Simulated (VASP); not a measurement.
# Co2Ge: cell size and functional, part 2 of 3

Which functional gives which lattice for Co2Ge? The starting structure is a computed structure from the Materials Project. The first relaxation on each setting starts from this cell expanded by 3 % in volume.

VASP 6.6.1.

Results so far: PBEsol 11.08 Å³ an atom.

### 3. Relaxation with LDA

Level of this step: LDA, spin-polarised from a ferromagnetic start; plane waves and PAW (Ge_d, Co) (VASP).

LDA, the lowest rung, knows the local density alone. This run starts from the cell of an earlier relaxation, which isn't shown; the restart sets up the plane waves anew.

File INCAR:

```
SYSTEM = Co2Ge
PREC = Accurate
ENCUT = 450
EDIFF = 1E-06
NELM = 100
ISMEAR = 1
SIGMA = 0.15
LREAL = .FALSE.
ALGO = Normal
GGA = CA
NBANDS = 47
ISPIN = 2
MAGMOM = 0 0 2 2 2 2
LASPH = .TRUE.
LMAXMIX = 4
LORBIT = 11
LWAVE = .FALSE.
LCHARG = .FALSE.
KPAR = 8
IBRION = 2
NSW = 50
ISIF = 3
EDIFFG = -0.006
```

File POSCAR:

```
Co2Ge
1.0
    3.9122303167      0.0000000000      0.0000000000
   -1.9561151584      3.3880908398      0.0000000000
    0.0000000000      0.0000000000      4.8827909931
Ge Co
2 4
Direct
    0.6666666667      0.3333333333      0.7500000000
    0.3333333333      0.6666666667      0.2500000000
    0.3333333333      0.6666666667      0.7500000000
    0.0000000000      0.0000000000      0.0000000000
    0.0000000000      0.0000000000      0.5000000000
    0.6666666667      0.3333333333      0.2500000000
```

File KPOINTS:

```
Automatic mesh
0
Gamma
9 9 6
0 0 0
```

The projector-augmented-wave data sets are Ge_d and Co (LDA family, release 64).

The run is started by

```console
$ mpirun -np 8 vasp_std
```

Log:

```text
[banner, memory and clock lines left out]
running    8 mpi-ranks, on    1 nodes
[...]
[... a notice as in an earlier step ...]

 LDA part: xc-table for (Slater(with rela. corr.)+CA(PZ))
 , standard interpolation
 POSCAR, INCAR and KPOINTS ok, starting setup
[...]
entering main loop
       N       E                     dE             d eps       ncg     rms          rms(c)
DAV:   1     0.547663208718E+03    0.54766E+03   -0.23641E+04 10982   0.302E+03
DAV:   2     0.482293282252E+02   -0.49943E+03   -0.46155E+03  9024   0.620E+02
DAV:   3    -0.426726851724E+02   -0.90902E+02   -0.86196E+02  9241   0.190E+02
DAV:   4    -0.475776608780E+02   -0.49050E+01   -0.48839E+01 10241   0.524E+01
[...]
DAV:  17    -0.442435793931E+02   -0.29352E-05   -0.35836E-06  8641   0.223E-02    0.112E-02
DAV:  18    -0.442435808177E+02   -0.14247E-05   -0.21676E-06  6822   0.227E-02    0.337E-03
DAV:  19    -0.442435809562E+02   -0.13845E-06   -0.13608E-06  5848   0.974E-03
[...]
DAV:   7    -0.442435813844E+02    0.11345E-05   -0.38973E-06  9034   0.206E-02    0.316E-03
DAV:   8    -0.442435813691E+02    0.15352E-07   -0.42188E-07  4897   0.760E-03
   2 F= -.44243581E+02 E0= -.44243577E+02  d E =-.412918E-06  mag=     0.0000
 trial-energy change:   -0.000000  1 .order   -0.000003   -0.000082    0.000077
 step:   0.5167(harm=  0.5167)  dis= 0.00000  next Energy=   -44.243602 (dE=-0.212E-04)
[...]
N       E                     dE             d eps       ncg     rms          rms(c)
DAV:   1    -0.442439539817E+02   -0.37260E-03   -0.41503E-03 10562   0.824E-01    0.144E-01
DAV:   2    -0.442438410877E+02    0.11289E-03   -0.13048E-03 10197   0.503E-01    0.126E-01
DAV:   3    -0.442440368624E+02   -0.19577E-03   -0.91117E-04 10480   0.633E-01    0.252E-01
DAV:   4    -0.442436321236E+02    0.40474E-03   -0.42515E-04 10392   0.473E-01    0.381E-02
DAV:   5    -0.442436087418E+02    0.23382E-04   -0.50670E-05 11559   0.747E-02    0.127E-02
DAV:   6    -0.442436067116E+02    0.20302E-05   -0.41106E-06  8241   0.260E-02    0.596E-03
DAV:   7    -0.442436064474E+02    0.26418E-06   -0.10012E-06  5096   0.960E-03
   3 F= -.44243606E+02 E0= -.44243608E+02  d E =-.254912E-04  mag=     0.0000
[...]
reached required accuracy - stopping structural energy minimisation
```

Wall time 93 s (8 MPI ranks of Intel Xeon Platinum 8375C at 2.90GHz (Ice Lake), shared host); peak memory 2.5 GiB.

OUTCAR, selected parts (step 3):

```text
  Total        0.0191451      0.0191451      0.0062640     -0.0000000     -0.0000000      0.0000000
  in kB        0.4742827      0.4742827      0.1551777     -0.0000000     -0.0000000      0.0000000
  external PRESSURE =       0.3679143 kB  Pullay stress =       0.0000000 kB

 POSITION                                       TOTAL-FORCE (eV/Angst)
 -----------------------------------------------------------------------------------
      1.95565      1.12910      3.66117        -0.000000     -0.000000      0.000000
     -0.00000      2.25819      1.22039         0.000000      0.000000      0.000000
     -0.00000      2.25819      3.66117        -0.000000      0.000000      0.000000
      0.00000      0.00000      0.00000        -0.000000      0.000000      0.000000
      0.00000      0.00000      2.44078        -0.000000      0.000000      0.000000
      1.95565      1.12910      1.22039         0.000000     -0.000000      0.000000
 -----------------------------------------------------------------------------------
    total drift:                                0.000000     -0.000000      0.000000

  FREE ENERGIE OF THE ION-ELECTRON SYSTEM (eV)
  ---------------------------------------------------
  free  energy   TOTEN  =       -44.2436064474 eV

  energy  without entropy=      -44.2436116637  energy(sigma->0) =      -44.24360819

 magnetization (x)
# of ion       s       p       d       tot
------------------------------------------
    1       -0.000  -0.000  -0.000  -0.000
    2       -0.000  -0.000  -0.000  -0.000
    3        0.000   0.000   0.000   0.000
    4       -0.000  -0.000   0.000   0.000
    5       -0.000  -0.000   0.000   0.000
    6        0.000   0.000   0.000   0.000
--------------------------------------------------
tot         -0.000  -0.000   0.000   0.000

[... 2 parts as in an earlier step ...]

[... 2 further parts left out ...]
[key lines of the parts left out:]
E-fermi :  11.1374
```

With LDA the relaxed cell holds 10.779 Å³ an atom, -7.18 % against the starting cell, with a = 3.911 Å and c = 4.882 Å. That is -2.69 % from PBEsol.

### 4. Relaxation with PBE

PBE, the usual starting point, adds the gradient of the density. This run starts from the cell of an earlier relaxation, which isn't shown; the restart sets up the plane waves anew.

Edit INCAR of step 3 so:

```diff
@@ -9,3 +9,3 @@
 ALGO = Normal
-GGA = CA
+GGA = PE
 NBANDS = 47
```

Edit POSCAR of step 3 so:

```diff
@@ -2,5 +2,5 @@
 1.0
-    3.9122303167      0.0000000000      0.0000000000
-   -1.9561151584      3.3880908398      0.0000000000
-    0.0000000000      0.0000000000      4.8827909931
+    3.9978211409      0.0000000000      0.0000000000
+   -1.9989105705      3.4622146679      0.0000000000
+    0.0000000000      0.0000000000      5.0031646277
 Ge Co
```

KPOINTS is that of step 3.

The projector-augmented-wave data sets are Ge_d and Co (PBE family, release 64).

The run is started by

```console
$ mpirun -np 8 vasp_std
```

Log:

```text
[banner, memory and clock lines left out]
running    8 mpi-ranks, on    1 nodes
[...]
[... a notice as in an earlier step ...]

 LDA part: xc-table for (Slater+PW92), standard interpolation
 POSCAR, INCAR and KPOINTS ok, starting setup
[...]
entering main loop
       N       E                     dE             d eps       ncg     rms          rms(c)
DAV:   1     0.551082834200E+03    0.55108E+03   -0.23934E+04 11062   0.302E+03
DAV:   2     0.546308817711E+02   -0.49645E+03   -0.45956E+03  9024   0.634E+02
DAV:   3    -0.360906303797E+02   -0.90722E+02   -0.85990E+02  9339   0.187E+02
DAV:   4    -0.411491692362E+02   -0.50585E+01   -0.50376E+01 10134   0.524E+01
[...]
DAV:  29    -0.377060727804E+02   -0.17003E-05   -0.14108E-05 10664   0.359E-02    0.251E-03
DAV:  30    -0.377060736730E+02   -0.89255E-06   -0.13723E-05 10072   0.384E-02    0.187E-03
DAV:  31    -0.377060746521E+02   -0.97913E-06   -0.60842E-06  8170   0.166E-02
   1 F= -.37706075E+02 E0= -.37706687E+02  d E =-.377061E+02  mag=     0.1499
[...]
reached required accuracy - stopping structural energy minimisation
```

Elapsed: 78 s, on 8 MPI ranks; peak memory 2.6 GiB; 10 min of CPU time.

OUTCAR, selected parts (step 4):

```text
  Total        0.0131093      0.0131093      0.0071347     -0.0000000      0.0000000      0.0000000
  in kB        0.3032978      0.3032978      0.1650679     -0.0000000      0.0000000      0.0000000
  external PRESSURE =       0.2572212 kB  Pullay stress =       0.0000000 kB

 POSITION                                       TOTAL-FORCE (eV/Angst)
 -----------------------------------------------------------------------------------
      1.99891      1.15407      3.75237        -0.000000      0.000000      0.000000
     -0.00000      2.30814      1.25079         0.000000     -0.000000      0.000000
     -0.00000      2.30814      3.75237         0.000000     -0.000000      0.000000
      0.00000      0.00000      0.00000         0.000000      0.000000      0.000000
      0.00000      0.00000      2.50158         0.000000      0.000000      0.000000
      1.99891      1.15407      1.25079        -0.000000      0.000000      0.000000
 -----------------------------------------------------------------------------------
    total drift:                               -0.000000      0.000000     -0.000000

  FREE ENERGIE OF THE ION-ELECTRON SYSTEM (eV)
  ---------------------------------------------------
  free  energy   TOTEN  =       -37.7060746521 eV

  energy  without entropy=      -37.7079111927  energy(sigma->0) =      -37.70668683

 magnetization (x)
# of ion       s       p       d       tot
------------------------------------------
    1       -0.000  -0.002  -0.000  -0.002
    2       -0.000  -0.002  -0.000  -0.002
    3       -0.000  -0.000   0.039   0.039
    4       -0.000  -0.001   0.044   0.043
    5       -0.000  -0.001   0.044   0.043
    6       -0.000  -0.000   0.039   0.039
--------------------------------------------------
tot         -0.001  -0.004   0.165   0.159

[... 2 parts as in an earlier step ...]

[... 2 further parts left out ...]
[key lines of the parts left out:]
E-fermi :  10.4138
```

With PBE the relaxed cell holds 11.542 Å³ an atom, -0.61 % against the starting cell, with a = 3.998 Å and c = 5.003 Å. That is +4.20 % from PBEsol.

### 5. Relaxation with PBEsol + D3(BJ)

D3 with Becke-Johnson damping keeps a finite attraction at short range. This run starts from the cell of an earlier relaxation, which isn't shown; the restart sets up the plane waves anew.

Edit INCAR of step 4 so:

```diff
@@ -9,3 +9,4 @@
 ALGO = Normal
-GGA = PE
+GGA = PS
+IVDW = 12
 NBANDS = 47
```

Edit POSCAR of step 4 so:

```diff
@@ -2,5 +2,5 @@
 1.0
-    3.9978211409      0.0000000000      0.0000000000
-   -1.9989105705      3.4622146679      0.0000000000
-    0.0000000000      0.0000000000      5.0031646277
+    3.9164589910      0.0000000000      0.0000000000
+   -1.9582294956      3.3917529792      0.0000000000
+    0.0000000000      0.0000000000      4.8782203420
 Ge Co
```

KPOINTS is that of step 4.

The run is started by

```console
$ mpirun -np 8 vasp_std
```

Log:

```text
[banner, memory and clock lines left out]
running    8 mpi-ranks, on    1 nodes
[...]
[... a notice as in an earlier step ...]

 [... a notice as in an earlier step ...]

 LDA part: xc-table for (Slater+PW92), standard interpolation
 POSCAR, INCAR and KPOINTS ok, starting setup
[...]
entering main loop
       N       E                     dE             d eps       ncg     rms          rms(c)
DAV:   1     0.552573324725E+03    0.55257E+03   -0.23653E+04 11071   0.306E+03
DAV:   2     0.517692845006E+02   -0.50080E+03   -0.46212E+03  9024   0.639E+02
DAV:   3    -0.406854833712E+02   -0.92455E+02   -0.87738E+02  9213   0.191E+02
DAV:   4    -0.458113967712E+02   -0.51259E+01   -0.51044E+01 10220   0.535E+01
[...]
DAV:  19    -0.417854427272E+02   -0.53825E-05   -0.29591E-05  9405   0.428E-02    0.111E-02
DAV:  20    -0.417854440413E+02   -0.13142E-05   -0.31536E-06  6980   0.183E-02    0.501E-03
DAV:  21    -0.417854441557E+02   -0.11436E-06   -0.11048E-06  5837   0.792E-03
[...]
DAV:   8    -0.417753033316E+02    0.66766E-06   -0.26759E-06  8288   0.215E-02
   2 F= -.44436569E+02 E0= -.44436556E+02  d E =0.160224E-03  mag=     0.0000
 trial-energy change:    0.000160  1 .order    0.000082   -0.000578    0.000741
 step:   0.3561(harm=  0.4382)  dis= 0.00000  next Energy=   -44.436829 (dE=-0.994E-04)
[...]
N       E                     dE             d eps       ncg     rms          rms(c)
DAV:   1    -0.417863133153E+02   -0.11009E-01   -0.51217E-02 10616   0.289E+00    0.508E-01
DAV:   2    -0.417849471166E+02    0.13662E-02   -0.16329E-02 10085   0.175E+00    0.444E-01
DAV:   3    -0.417875009397E+02   -0.25538E-02   -0.11621E-02 10420   0.222E+00    0.897E-01
DAV:   4    -0.417823130668E+02    0.51879E-02   -0.53084E-03 10376   0.165E+00    0.133E-01
DAV:   5    -0.417820328337E+02    0.28023E-03   -0.63708E-04 11536   0.257E-01    0.444E-02
DAV:   6    -0.417820054487E+02    0.27385E-04   -0.53544E-05 11496   0.958E-02    0.201E-02
DAV:   7    -0.417820023690E+02    0.30797E-05   -0.12218E-05 10344   0.375E-02    0.453E-03
DAV:   8    -0.417820024420E+02   -0.73032E-07   -0.10783E-06  5550   0.140E-02
   3 F= -.44436837E+02 E0= -.44436844E+02  d E =-.107574E-03  mag=     0.0000
[...]
reached required accuracy - stopping structural energy minimisation
```

The job ended after 83 s (8 MPI ranks; peak memory 2.7 GiB).

From OUTCAR (step 5):

```text
 Edisp (eV)   -2.66127

 Edisp (eV)   -2.65483

  Total       0.02203     0.02203     0.00911    -0.00000     0.00000     0.00000
  in kB       0.54532     0.54532     0.22549    -0.00000     0.00000     0.00000
  external pressure =        0.44 kB  Pullay stress =        0.00 kB

 POSITION                                       TOTAL-FORCE (eV/Angst)
 -----------------------------------------------------------------------------------
      1.95735      1.13007      3.65711         0.000000      0.000000      0.000000
     -0.00000      2.26015      1.21904         0.000000     -0.000000     -0.000000
     -0.00000      2.26015      3.65711        -0.000000     -0.000000     -0.000000
     -1.95735      3.39022      0.00000        -0.000000     -0.000000     -0.000000
     -1.95735      3.39022      2.43807        -0.000000     -0.000000     -0.000000
      1.95735      1.13007      1.21904        -0.000000     -0.000000     -0.000000
 -----------------------------------------------------------------------------------
    total drift:                               -0.000000     -0.000000      0.000000

  FREE ENERGIE OF THE ION-ELECTRON SYSTEM (eV)
  ---------------------------------------------------
  free  energy   TOTEN  =       -44.4368369478 eV

  energy  without entropy=      -44.4368590294  energy(sigma->0) =      -44.43684431

[... 3 parts as in an earlier step ...]

[... 2 further parts left out ...]
[key lines of the parts left out:]
E-fermi :  11.2549
```

With PBEsol + D3(BJ) the relaxed cell holds 10.786 Å³ an atom, -7.12 % against the starting cell, with a = 3.915 Å and c = 4.876 Å. That is -2.63 % from PBEsol.

[end of part 2 of 3]

[Lines on the potential files, build, host, timing and source positions are cut from VASP's logs without a mark.]

[Logs are printed without paths, hosts, clocks, repeated set-up lines and the standing remarks that a program may print on its own settings, such as how far it seeks lower states.]

[Hosts, paths, dates, database ids (printed as entryN), source tags and the programs' standing remarks are cut or masked in the printed files.]
